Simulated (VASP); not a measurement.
# RbSrCl3 (Pm-3m) in VASP: a series of runs

Aim: see how the results for RbSrCl3 move with the level of theory and the settings. Levels: PBEsol, LDA. Tasks: single point, relaxation of the atoms.

All numbers are computed with VASP 6.6.1; they aren't measurements. Logs are shortened: lines on timing, memory, paths and dates and some standing lists are left out, and cuts for length are marked.

## 1. The crystal as given

It takes space group Pm-3m (No. 221, cubic). The conventional cell has a = 5.696 Å, b = 5.696 Å, c = 5.696 Å, α = 90.00°, β = 90.00°, γ = 90.00°. Around Sr (site symmetry m-3m) lie 6 Cl at 2.85 Å. Rb (site symmetry m-3m) is surrounded by 12 Cl at 4.03 Å. Cl (site symmetry 4/mmm) has 2 Sr at 2.85 Å as nearest neighbours.

The cell comes from a database or a generator and needn't be the stable form of this composition.

## 2. Single point, PBEsol

Contents of INCAR:

```
PREC = Accurate
ENCUT = 500
EDIFF = 1E-7
ISMEAR = 0
SIGMA = 0.05
LREAL = F
LASPH = T
NELM = 100
ALGO = Normal
ISIF = 2
LWAVE = F
LCHARG = F
GGA = PS
```

Contents of KPOINTS:

```
regular mesh
0
Gamma
  5 5 5
```

Contents of POSCAR:

```
RbSrCl3
1.0
    5.6963040000      0.0000000000      0.0000000000
    0.0000000000      5.6963040000      0.0000000000
    0.0000000000      0.0000000000      5.6963040000
Sr Rb Cl
1 1 3
Cartesian
    0.0000000000      0.0000000000      0.0000000000
    2.8481520000      2.8481520000      2.8481520000
    0.0000000000      0.0000000000      2.8481520000
    0.0000000000      2.8481520000      0.0000000000
    2.8481520000      0.0000000000      0.0000000000
```

Potentials or basis: VASP PAW PBE potentials, release 64 (Sr_sv, Rb_pv, Cl).

Command:

```console
$ cat potpaw_PBE.64/Sr_sv/POTCAR potpaw_PBE.64/Rb_pv/POTCAR potpaw_PBE.64/Cl/POTCAR > POTCAR
$ mpirun -np 1 vasp_std > vasp.out
```

OUTCAR:

```text
PREC = Accurate
   ENCUT = 500
   EDIFF = 1E-7
   ISMEAR = 0
   LREAL = F
   LASPH = T
   NELM = 100
   ISIF = 2
   GGA = PS

 ion  position               nearest neighbor table
   1  0.000  0.000  0.000-   3 2.85   4 2.85   5 2.85   3 2.85   4 2.85   5 2.85   2 4.93   2 4.93
                             2 4.93   2 4.93   2 4.93   2 4.93   2 4.93   2 4.93
   2  0.500  0.500  0.500-   3 4.03   4 4.03   5 4.03   4 4.03   5 4.03   3 4.03   5 4.03   5 4.03
                             3 4.03   4 4.03   4 4.03   3 4.03   1 4.93   1 4.93   1 4.93   1 4.93
   3  0.000  0.000  0.500-   1 2.85   1 2.85   2 4.03   2 4.03   2 4.03   2 4.03
   4  0.000  0.500  0.000-   1 2.85   1 2.85   2 4.03   2 4.03   2 4.03   2 4.03
   5  0.500  0.000  0.000-   1 2.85   1 2.85   2 4.03   2 4.03   2 4.03   2 4.03

  LATTYP: Found a simple cubic cell.
 ALAT       =     5.6963040000

  Lattice vectors:

 A1 = (   5.6963040000,   0.0000000000,   0.0000000000)
 A2 = (   0.0000000000,   5.6963040000,   0.0000000000)
 A3 = (   0.0000000000,   0.0000000000,   5.6963040000)

Analysis of symmetry for initial positions (statically):
=====================================================================
 Subroutine PRICEL returns:
 Original cell was already a primitive cell.

 Routine SETGRP: Setting up the symmetry group for a
 simple cubic supercell.

 Subroutine GETGRP returns: Found 48 space group operations
 (whereof 48 operations were pure point group operations)
 out of a pool of 48 trial point group operations.

The static configuration has the point symmetry O_h .

Analysis of symmetry for dynamics (positions and initial velocities):
=====================================================================
 Subroutine PRICEL returns:
 Original cell was already a primitive cell.

 Routine SETGRP: Setting up the symmetry group for a
 simple cubic supercell.

 Subroutine GETGRP returns: Found 48 space group operations
 (whereof 48 operations were pure point group operations)
 out of a pool of 48 trial point group operations.

The dynamic configuration has the point symmetry O_h .

 Subroutine INISYM returns: Found 48 space group operations
 (whereof 48 operations are pure point group operations),
 and found     1 'primitive' translations

----------------------------------------------------------------------------------------

                                     Primitive cell

  volume of cell :     184.8330

  direct lattice vectors                    reciprocal lattice vectors
     5.696304000  0.000000000  0.000000000     0.175552428  0.000000000  0.000000000
     0.000000000  5.696304000  0.000000000     0.000000000  0.175552428  0.000000000
     0.000000000  0.000000000  5.696304000     0.000000000  0.000000000  0.175552428

  length of vectors
     5.696304000  5.696304000  5.696304000     0.175552428  0.175552428  0.175552428

  position of ions in fractional coordinates (direct lattice)
     0.000000000  0.000000000  0.000000000
     0.500000000  0.500000000  0.500000000
     0.000000000  0.000000000  0.500000000
     0.000000000  0.500000000  0.000000000
     0.500000000  0.000000000  0.000000000

  ion indices of the primitive-cell ions
   primitive index   ion index
                 1           1
                 2           2
                 3           3
                 4           4
                 5           5

----------------------------------------------------------------------------------------

 KPOINTS: regular mesh

Automatic generation of k-mesh.
 Grid dimensions read from file:
 generate k-points for:    5    5    5

 Generating k-lattice:

  Cartesian coordinates                     Fractional coordinates (reciprocal lattice)
     0.035110486  0.000000000  0.000000000     0.200000000  0.000000000  0.000000000
     0.000000000  0.035110486  0.000000000     0.000000000  0.200000000  0.000000000
     0.000000000  0.000000000  0.035110486     0.000000000  0.000000000  0.200000000

  Length of vectors
     0.035110486  0.035110486  0.035110486

  Shift w.r.t. Gamma in fractional coordinates (k-lattice)
     0.000000000  0.000000000  0.000000000

 Subroutine IBZKPT returns following result:
 ===========================================

 Found     10 irreducible k-points:

 Following reciprocal coordinates:
            Coordinates               Weight
  0.000000  0.000000  0.000000      1.000000
  0.200000  0.000000  0.000000      6.000000
  0.400000  0.000000  0.000000      6.000000
  0.200000  0.200000  0.000000     12.000000
  0.400000  0.200000  0.000000     24.000000
  0.400000  0.400000  0.000000     12.000000
  0.200000  0.200000  0.200000      8.000000
  0.400000  0.200000  0.200000     24.000000
  0.400000  0.400000  0.200000     24.000000
  0.400000  0.400000  0.400000      8.000000
   k-points           NKPTS =     10   k-points in BZ     NKDIM =     10   number of bands    NBANDS=     23
   number of dos      NEDOS =    301   number of ions     NIONS =      5
   total plane-waves  NPLWV =  74088
   dimension x,y,z NGX =    42 NGY =   42 NGZ =   42
   dimension x,y,z NGXF=    84 NGYF=   84 NGZF=   84
   ions per type =               1   1   3
   NGX,Y,Z   is equivalent  to a cutoff of  12.26, 12.26, 12.26 a.u.
   NGXF,Y,Z  is equivalent  to a cutoff of  24.52, 24.52, 24.52 a.u.
 SYSTEM =  unknown system
   PREC   = accura    normal or accurate (medium, high low for compatibility)
   ISTART =      0    job   : 0-new  1-cont  2-samecut
   ICHARG =      2    charge: 1-file 2-atom 10-const
   ISPIN  =      1    spin polarized calculation?
   LNONCOLLINEAR =      F non collinear calculations
   LSORBIT =      F    spin-orbit coupling
   LASPH  =      T    aspherical Exc in radial PAW
   ENCUT  =  500.0 eV  36.75 Ry    6.06 a.u.  10.39 10.39 10.39*2*pi/ulx,y,z
   NELM   =    100;   NELMIN=  2; NELMDL= -5     # of ELM steps
   EDIFF  = 0.1E-06   stopping-criterion for ELM
   LREAL  =      F    real-space projection
   EDIFFG = 0.1E-05   stopping-criterion for IOM
   NSW    =      0    number of steps for IOM
   IBRION =     -1    ionic relax: 0-MD 1-quasi-New 2-CG
   NFREE  =      0    steps in history (QN), initial steepest desc. (CG)
   ISIF   =      2    stress and relaxation
   ISYM   =      2    0-nonsym 1-usesym 2-fastsym
   POTIM  = 0.5000    time-step for ionic-motion
   TEBEG  =    0.0;   TEEND  =   0.0 temperature during run
   PSTRESS=    0.0 pullay stress
   NELECT =      38.0000    total number of electrons
   NUPDOWN=      -1.0000    fix difference up-down
   EMIN   =  10.00;   EMAX   =-10.00  energy-range for DOS
   EFERMI =   0.00;   METHOD = LEGACY
   ISMEAR =     0;   SIGMA  =   0.05  broadening in eV -4-tet -1-fermi 0-gaus
   EFERMI_NEDOS =   21; number of points for ismear=-14 and -15
   IALGO  =     38    algorithm
   IMIX   =      4    mixing-type and parameters
     AMIX     =   0.40;   BMIX     =  1.00
     AMIX_MAG =   1.60;   BMIX_MAG =  1.00
  volume/ion in A,a.u.               =      36.97       249.46
  Fermi-wavevector in a.u.,A,eV,Ry     =   0.966220  1.825892 12.702152  0.933582
  Thomas-Fermi vector in A             =   2.096003
   LORBIT       =      0    0 simple, 1 ext, 2 COOP (PROOUT), +10 PAW based schemes
   GGA     = PS    functional components
   LHFCALC =     F    Hartree Fock is set to
   AEXX    =    0.0000 exact exchange contribution
   IVDW    =     0    specifies the selected vdW correction
   LEPSILON=     F    determine dielectric tensor
   LRPA    =     F    only Hartree local field effects (RPA)
 non-spin polarized calculation
 Gauss-broadening in eV      SIGMA  =   0.05
  energy-cutoff  :      500.00
  volume of cell :      184.83
 maximum number of plane-waves:      4713
 NGX is ok and might be reduce to    42
   NGX = 21   NGY = 21   NGZ = 21

 number of electron      38.0000012 magnetization

 Free energy of the ion-electron system (eV)
  ---------------------------------------------------
  ext. energy  EPLUGINS =         0.00000000
  ---------------------------------------------------
  free energy    TOTEN  =       -19.88343936 eV

  energy without entropy =      -19.88343936  energy(sigma->0) =      -19.88343936

 E-fermi :  -2.0804     XC(G=0):  -7.3002

 val. band max:       -2.3136913973   @ k =   0.4000   0.4000   0.4000
 cond. band min:       2.2391103436   @ k =   0.0000   0.0000   0.0000
 fundamental gap:      4.5528017409
 Fermi energy:        -2.0804025931

 k-point     1 :       0.0000    0.0000    0.0000
  band No.  band energies     occupation
      1     -34.4545      2.00000
      2     -16.5879      2.00000
      3     -16.5879      2.00000
      4     -16.5879      2.00000
      5     -14.7682      2.00000
      6     -14.5763      2.00000
[... 15 lines left out ...]
     22       3.6607      0.00000
     23       3.6607      0.00000

 k-point     2 :       0.2000    0.0000    0.0000
  band No.  band energies     occupation
      1     -34.4544      2.00000
      2     -16.6820      2.00000
      3     -16.5875      2.00000
      4     -16.5875      2.00000
      5     -14.7276      2.00000
      6     -14.5756      2.00000
[... 15 lines left out ...]
     22       3.9848      0.00000
     23       3.9848      0.00000

 k-point     3 :       0.4000    0.0000    0.0000
  band No.  band energies     occupation
      1     -34.4541      2.00000
      2     -16.8123      2.00000
      3     -16.5868      2.00000
      4     -16.5868      2.00000
      5     -14.7103      2.00000
      6     -14.5745      2.00000
[... 15 lines left out ...]
     22       4.4240      0.00000
     23       4.6746      0.00000
[... 131 lines left out ...]
 k-point     9 :       0.4000    0.4000    0.2000
  band No.  band energies     occupation
      1     -34.4536      2.00000
      2     -16.8110      2.00000
      3     -16.8103      2.00000
      4     -16.6796      2.00000
      5     -14.4837      2.00000
      6     -14.2496      2.00000
[... 15 lines left out ...]
     22       4.7872      0.00000
     23       5.2075      0.00000

 k-point    10 :       0.4000    0.4000    0.4000
  band No.  band energies     occupation
      1     -34.4533      2.00000
      2     -16.8105      2.00000
      3     -16.8093      2.00000
      4     -16.8093      2.00000
      5     -14.2569      2.00000
      6     -14.2374      2.00000
[... 15 lines left out ...]
     22       4.9057      0.00000
     23       4.9057      0.00000

------------------------ aborting loop because EDIFF is reached ----------------------------------------

  FORCE on cell =-STRESS in cart. coord.  units (eV):
  Direction    XX          YY          ZZ          XY          YZ          ZX
  --------------------------------------------------------------------------------------
  -------------------------------------------------------------------------------------
  Total       -1.1665363     -1.1665363     -1.1665363      0.0000000      0.0000000      0.0000000
  in kB      -10.1118209    -10.1118209    -10.1118209      0.0000000      0.0000000      0.0000000
  external PRESSURE =     -10.1118209 kB  Pullay stress =       0.0000000 kB

 VOLUME and BASIS-vectors are now :
 -----------------------------------------------------------------------------
  energy-cutoff  :      500.00
  volume of cell :      184.83
      direct lattice vectors                 reciprocal lattice vectors
     5.696304000  0.000000000  0.000000000     0.175552428  0.000000000  0.000000000
     0.000000000  5.696304000  0.000000000     0.000000000  0.175552428  0.000000000
     0.000000000  0.000000000  5.696304000     0.000000000  0.000000000  0.175552428

 POSITION                                       TOTAL-FORCE (eV/Angst)
 -----------------------------------------------------------------------------------
      0.00000      0.00000      0.00000         0.000000      0.000000      0.000000
      2.84815      2.84815      2.84815         0.000000      0.000000      0.000000
      0.00000      0.00000      2.84815         0.000000      0.000000      0.000000
      0.00000      2.84815      0.00000         0.000000      0.000000      0.000000
      2.84815      0.00000      0.00000         0.000000      0.000000      0.000000
 -----------------------------------------------------------------------------------
    total drift:                                0.000000      0.000000     -0.000000

  FREE ENERGIE OF THE ION-ELECTRON SYSTEM (eV)
  ---------------------------------------------------
  free  energy   TOTEN  =       -19.8834393571 eV

  energy  without entropy=      -19.8834393571  energy(sigma->0) =      -19.88343936
```

Wall time 34 s (1 thread of Intel Xeon 6975P-C (Granite Rapids), shared host); peak memory 0.26 GiB.

What came out:

| Property | Result |
| --- | --- |
| Free energy | -19.8834 eV |
| Pressure | -1.0 GPa |
| Band gap on the k mesh | 4.55 eV, indirect (least direct gap 4.72 eV) |

Caveat: the PAW data sets were made with another functional, which shifts forces and pressure a little; an odd mesh through Γ misses points on the zone boundary, where band edges often lie. PBEsol gaps usually lie below the measured ones, often by a third to a half.

(Part 1 of 2 ends here.)
